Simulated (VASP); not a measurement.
Write the native input for VASP 6.6.1 that does the following.

```
Task                   : single point
Functional             : PBE
Dispersion             : D3(BJ)
Potentials or basis    : VASP PAW PBE potentials, release 64 (K_sv, Ti_sv, F)
Cutoff                 : 520 eV
k mesh                 : 1 × 1 × 1
Occupations            : fermi-dirac, width 0.05 eV
Spin                   : no spin polarisation
Dipole correction      : no
Further INCAR settings : LREAL = Auto; ALGO = Normal; EDIFF = 1e-07; NBANDS = 112
```

The structure of K4Ti4F15 (a cell with a defect) lies in POSCAR:

```
K4Ti4F15
1.0
    6.4611080000     -4.2362550000      0.0000000000
    6.4611080000      4.2362550000      0.0000000000
   -2.4976160000      0.0000000000      7.7705540000
K Ti F
4 4 15
Direct
    0.7901886262      0.6132398825      0.3517767202
    0.2853166410      0.3266503190      0.1326803726
    0.6868886227      0.6701049305      0.8669394743
    0.3405866711      0.3160366853      0.6307272300
    0.1940694603      0.8449509582      0.0299978612
    0.8504990382      0.1706768839      0.0105011818
    0.1367186212      0.8485973915      0.5012512621
    0.7973591284      0.1521430118      0.5152657069
    0.1737708543      0.5785387448      0.4603404082
    0.5763356082      0.0743120048      0.4453865194
    0.1986884236      0.8790771160      0.2489011723
    0.7529623597      0.2238393489      0.2316694537
    0.4099991266      0.9258320970      0.0606777844
    0.8084734119      0.4551896743      0.0673697139
    0.9037214500      0.8643234440      0.3381740864
    0.0536334958      0.1376935913      0.4722443213
    0.1503979076      0.5722327594      0.9471010690
    0.5650261859      0.2126158612      0.9096391326
    0.1866645570      0.8117449641      0.7544121050
    0.8319594255      0.1752000944      0.7709617615
    0.4126498128      0.8108080917      0.5625338940
    0.7926834032      0.3934392595      0.5952342652
    0.9231676706      0.8944158603      0.9794153673
```

These files were run (other wordings do the same):

INCAR

```
PREC = Accurate
ENCUT = 520
EDIFF = 1E-7
ISMEAR = -1
SIGMA = 0.05
LREAL = Auto
LASPH = T
NELM = 100
ALGO = Normal
ISIF = 2
LWAVE = F
LCHARG = F
GGA = PE
IVDW = 12
NBANDS = 112
```

KPOINTS

```
regular mesh
0
Gamma
  1 1 1
```

Potentials or basis: VASP PAW PBE potentials, release 64 (K_sv, Ti_sv, F).

Run with:

```console
$ cat potpaw_PBE.64/K_sv/POTCAR potpaw_PBE.64/Ti_sv/POTCAR potpaw_PBE.64/F/POTCAR > POTCAR
$ mpirun -np 1 vasp_gam > vasp.out
```

It gave:

```
Pressure                   : -1.5 GPa
Largest force              : 3.937 eV/Å
Band gap on the k mesh     : none (metal or under the smearing width)
Dispersion energy per atom : -0.117 eV
```

Caveat: an odd number of electrons without spin polarisation forces a metal; a magnetic or distorted state may lie lower; semilocal functionals often make such compounds metallic where correlation or magnetic order opens a gap, which also shifts bond lengths.

It took 96 s on 1 thread of Intel(R) Xeon(R) 6975P-C (Granite Rapids), on a shared host, peak memory 0.47 GiB.
